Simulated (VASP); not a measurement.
# GW-BSE spectrum of AlAs, part 3 of 3

What does the electron-hole attraction do to the spectrum of AlAs? The cell is of the zinc-blende type, one of the forms listed for this formula. The start is a cell from a database of measured crystal structures.

VASP 6.6.1, plane waves and PAW; the level of theory is named at each step.

So far, quasiparticle gap on the mesh (eV): step 4 (G0W0) 1.96.

### Step 6. Without the electron-hole attraction

This step: BSE on G0W0 on PBE, without the electron-hole attraction; plane waves and PAW (Al_GW, As_GW) (VASP 6.6.1).

LADDER = .FALSE. removes the attraction and keeps the local fields, which shows what the attraction does.

Input file INCAR:

```
SYSTEM = AlAs
PREC = Accurate
ENCUT = 300
ISMEAR = 0
SIGMA = 0.01
LREAL = .FALSE.
GGA = PE
NBANDS = 104
ALGO = BSE
NBANDSO = 4
NBANDSV = 4
OMEGAMAX = 25
NEDOS = 1000
CSHIFT = 0.1
PRECFOCK = Fast
LWAVE = .FALSE.
LCHARG = .FALSE.
ENCUTGW = 100
ANTIRES = 0
LADDER = .FALSE.
```

Input file POSCAR:

```
AlAs
1.0
    0.0000000000      2.8304000000      2.8304000000
    2.8304000000      0.0000000000      2.8304000000
    2.8304000000      2.8304000000      0.0000000000
Al As
1 1
Direct
    0.0000000000      0.0000000000      0.0000000000
    0.2500000000      0.2500000000      0.2500000000
```

Input file KPOINTS:

```
Automatic mesh
0
Gamma
6 6 6
0 0 0
```

Potentials, in the order of the species: Al_GW and As_GW (PBE family, release 64).

Launch:

```bash
$ mpirun -np 8 vasp_std
```

The program printed:

```text
[banner, memory and clock lines left out]
 LDA part: xc-table for (Slater+PW92), standard interpolation
 found WAVECAR, reading the header
 POSCAR, INCAR and KPOINTS ok, starting setup
 FFT: planning ... GRIDC
 FFT: planning ... GRID_SOFT
 FFT: planning ... GRID
 reading WAVECAR
 the WAVECAR file was read successfully
 initial charge from wavefunction
 available memory per node:    137.39 GB, setting MAXMEM to    140691

 Doing            0  frequencies on each core in blocks of            0
 parallelization over k-points
 Using distributed matrix
 Using distributed eigensolver
 allocating two-electron 4 orbital integral table    4    4    4    4
 BSE setting up matrix
 available memory per node:    137.30 GB, setting MAXMEM to    140595
 Calculate matrix elements of the BSE Hamiltonian:
 Workload is divided into blocks of two-electron 4 orbital integrals computed in
  parallel.
 Each block/integral has dimensions  of (   4,   4,   4,   4) orbitals
 Total number of blocks/integrals:                23436
 Number of spins:                                     1
 Number of kpoints:                                 216
 Spin channel:                                        1
  Number of blocks of unoccupied bands:               1
  Number of blocks of occupied bands:                 1
 Number of rows/columns of blocks:                  216

                                                        Time (sec)
               Integrals                 Ranks       Real         CPU
  [         1 -       1728/     23436]     8         0.29        0.00
  [      1729 -       3456/     23436]     8         0.58        0.00
  [      3457 -       5184/     23436]     8         0.88        0.00
  [      5185 -       6912/     23436]     8         1.17        0.00
  [      6913 -       8640/     23436]     8         1.46        0.00
  [      8641 -      10368/     23436]     8         1.74        0.00
  [     10369 -      12096/     23436]     8         2.01        0.00
  [     12097 -      13824/     23436]     8         2.30        0.00
  [     13825 -      15552/     23436]     8         2.59        0.00
  [     15553 -      17280/     23436]     8         2.88        0.00
  [     17281 -      19008/     23436]     8         3.19        0.00
  [     19009 -      20736/     23436]     8         3.47        0.00
  [     20737 -      22464/     23436]     8         3.74        0.00
  [     22465 -      23328/     23436]     8         3.89        0.00
  [     23329 -      23436/     23436]     8         3.92        0.00

[... 7 parts as in an earlier step ...]
```

Wall time 8.6 s (8 MPI ranks of Intel Xeon Platinum 8559C (Emerald Rapids), shared host); peak memory 2 GiB.

Parts of OUTCAR (step 6):

```text
   NELECT =       8.0000    total number of electrons

 E-fermi :   3.9206

[... 8 parts as in an earlier step ...]

[... 2 further parts left out ...]
```

Numbers from this step:

* lowest excitation: 3.027 eV

The imaginary dielectric function, xx has structure finer than the step of the table below, so its rows give means over 1 eV, whole bins alone (the curve runs from 0 to 25 eV). Peaks (eV: height): 3.9: 26.3, 5.1: 52.3.

From 4 filled and 4 empty bands alone, without any pair above OMEGAMAX = 25 eV, so strength is missing wherever others contribute; lines are broadened by CSHIFT, which also makes the tail under the first line. Imaginary dielectric function, xx against photon energy; means over each step:

photon energy (eV), imaginary dielectric function, xx and a bar:
```
        1        0.1 
        2        0.3 
        3        2.3 ###
        4       11.6 ###############
        5       22.9 ##############################
        6        7.6 ##########
        7        6.1 ########
        8        7.7 ##########
        9        3.9 #####
       10        1.5 ##
       11        1.7 ##
       12        1.0 #
       13        0.5 #
       14        0.3 
       15        0.2 
       16        0.2 
       17        0.2 
       18        0.2 
       19        0.2 
       20        0.0 
       21        0.0 
       22        0.0 
       23        0.0 
       24        0.0
```

The lowest excitation lies at 3.027 eV, +196 meV against the Tamm-Dancoff singlet. Peak heights aren't converged with the mesh, least of all at the onset.

### Step 7. Independent quasiparticles

This step: BSE on G0W0 on PBE, independent quasiparticles; plane waves and PAW (Al_GW, As_GW) (VASP 6.6.1).

With LADDER and LHARTREE off the pairs don't interact at all, so the lowest line must equal the direct gap.

Changes to INCAR since step 6:

```diff
@@ -20 +20,2 @@
 LADDER = .FALSE.
+LHARTREE = .FALSE.
```

POSCAR is that of step 6.

KPOINTS is that of step 6.

Launch:

```bash
$ mpirun -np 8 vasp_std
```

The program printed:

```text
[banner, memory and clock lines left out]
 LDA part: xc-table for (Slater+PW92), standard interpolation
 found WAVECAR, reading the header
 POSCAR, INCAR and KPOINTS ok, starting setup
 FFT: planning ... GRIDC
 FFT: planning ... GRID_SOFT
 FFT: planning ... GRID
 reading WAVECAR
 the WAVECAR file was read successfully
 initial charge from wavefunction
 available memory per node:    136.69 GB, setting MAXMEM to    139965

 Doing            0  frequencies on each core in blocks of            0
 parallelization over k-points
 Using distributed matrix
 Using distributed eigensolver
 allocating two-electron 4 orbital integral table    4    4    4    4
 BSE setting up matrix
 available memory per node:    136.61 GB, setting MAXMEM to    139890
 Calculate matrix elements of the BSE Hamiltonian:
 Workload is divided into blocks of two-electron 4 orbital integrals computed in
  parallel.
 Each block/integral has dimensions  of (   4,   4,   4,   4) orbitals
 Total number of blocks/integrals:                23436
 Number of spins:                                     1
 Number of kpoints:                                 216
 Spin channel:                                        1
  Number of blocks of unoccupied bands:               1
  Number of blocks of occupied bands:                 1
 Number of rows/columns of blocks:                  216

                                                        Time (sec)
               Integrals                 Ranks       Real         CPU
  [         1 -       1728/     23436]     8         0.05        0.00
  [      1729 -       3456/     23436]     8         0.09        0.00
  [      3457 -       5184/     23436]     8         0.14        0.00
  [      5185 -       6912/     23436]     8         0.19        0.00
  [      6913 -       8640/     23436]     8         0.24        0.00
  [      8641 -      10368/     23436]     8         0.28        0.00
  [     10369 -      12096/     23436]     8         0.33        0.00
  [     12097 -      13824/     23436]     8         0.37        0.00
  [     13825 -      15552/     23436]     8         0.42        0.00
  [     15553 -      17280/     23436]     8         0.47        0.00
  [     17281 -      19008/     23436]     8         0.51        0.00
  [     19009 -      20736/     23436]     8         0.56        0.00
  [     20737 -      22464/     23436]     8         0.60        0.00
  [     22465 -      23328/     23436]     8         0.62        0.00
  [     23329 -      23436/     23436]     8         0.63        0.00

[... 7 parts as in an earlier step ...]
```

Elapsed: 4.8 s, on 8 MPI ranks; peak memory 2 GiB.

OUTCAR, selected parts (step 7):

```text
   NELECT =       8.0000    total number of electrons

 E-fermi :   3.9206

[... 8 parts as in an earlier step ...]

[... 2 further parts left out ...]
```

Numbers from this step:

- lowest excitation: 3.022 eV

The imaginary dielectric function, xx has structure finer than the step of the table below, so its rows give means over 1 eV, whole bins alone (the curve runs from 0 to 25 eV). Peaks (eV: height): 3.9: 29.3, 5.0: 54.8.

From 4 filled and 4 empty bands alone, without any pair above OMEGAMAX = 25 eV, so strength is missing wherever others contribute; lines are broadened by CSHIFT, which also makes the tail under the first line. The imaginary dielectric function, xx by photon energy; means over each step:

| photon energy (eV) | imaginary dielectric function, xx |
| --- | --- |
| 1 | 0.0895 |
| 2 | 0.295 |
| 3 | 2.55 |
| 4 | 13.5 |
| 5 | 26.4 |
| 6 | 8.32 |
| 7 | 7.44 |
| 8 | 5.71 |
| 9 | 1.60 |
| 10 | 0.788 |
| 11 | 0.746 |
| 12 | 0.326 |
| 13 | 0.227 |
| 14 | 0.135 |
| 15 | 0.0649 |
| 16 | 0.0621 |
| 17 | 0.0431 |
| 18 | 0.0298 |
| 19 | 0.0194 |
| 20 | 0.00871 |
| 21 | 0.00688 |
| 22 | 0.00571 |
| 23 | 0.00487 |

The lowest excitation lies at 3.022 eV, +192 meV against the Tamm-Dancoff singlet. Peak heights aren't converged with the mesh, least of all at the onset.

### Step 8. Summary

This step: BSE on G0W0 on PBE; plane waves and PAW (VASP 6.6.1).

Derived from the runs above.

Cost is wall time times ranks on a shared host, for this step alone, without the steps before it. Excitations by level:

```
                               level  first excitation (eV)  cost (core minutes)
                   BSE, Tamm-Dancoff                   2.83                 1.49
without the electron-hole attraction                  3.027                 1.15
          independent quasiparticles                  3.022                 0.64
```

### Step 9. Summary of results

| Quantity | Value |
| --- | --- |
| BSE, Tamm-Dancoff | lowest vertical excitation 2.830 eV; direct gap 3.022 eV |
| without the electron-hole attraction | lowest vertical excitation 3.027 eV; direct gap 3.022 eV |
| independent quasiparticles | lowest vertical excitation 3.022 eV; direct gap 3.022 eV |

What this shows: The Bethe-Salpeter equation puts the lowest vertical singlet excitation at 2.830 eV, 0.19 eV below the direct gap of 3.022 eV; the states within 10 meV of it carry 20 % of the strength of the strongest such group among the lowest 40 states. The attraction moves the centre of weight of eps2 xx over the computed range by -1.14 eV against the run without the attraction, a shift that holds the same mesh error. The binding energy was not obtained: in a well-screened crystal the exciton spreads over many cells, and on this mesh its distance from the gap is set by the mesh and is far too large. On such a mesh the heights of single peaks aren't converged either. Bands, response cutoff and mesh of the GW step weren't tested in this session. Only vertical pairs enter; the least gap on the mesh is indirect, 1.965 eV, and its phonon-assisted absorption is absent. Only the bands set by NBANDSO and NBANDSV form pairs, and any pair above OMEGAMAX = 25 eV is dropped, so the spectrum is that of this window; the window can cut degenerate bands. Spin-orbit coupling is left out; with As in the cell it can split or shift band edges, by an amount that depends on which atoms form them and isn't tested here. Not tabulated here, as repeats of values shown or as unfit to read for their mesh, reference level or band range: eps2 curves (empty bands); eps1 curves and static values (BSE, empty bands, independent quasiparticles, without the electron-hole attraction); exciton binding energies (BSE); line lists of runs without attraction (independent quasiparticles, without the electron-hole attraction).

[Lines on the potential files, build, host, timing and source positions are cut from VASP's logs without a mark.]

[Logs are printed without paths, hosts, clocks, repeated set-up lines and the standing remarks that a program may print on its own settings, such as how far it seeks lower states.]

[Hosts, paths, dates, database ids (printed as entryN), source tags and the programs' standing remarks are cut or masked in the printed files.]

[Pressures printed for these runs are not shown converged in the cutoff: they can be off by several GPa and have the wrong sign.]

[In band tables of VASP the shares of atoms and orbitals are scaled to a sum of 1 inside the atoms' spheres.]
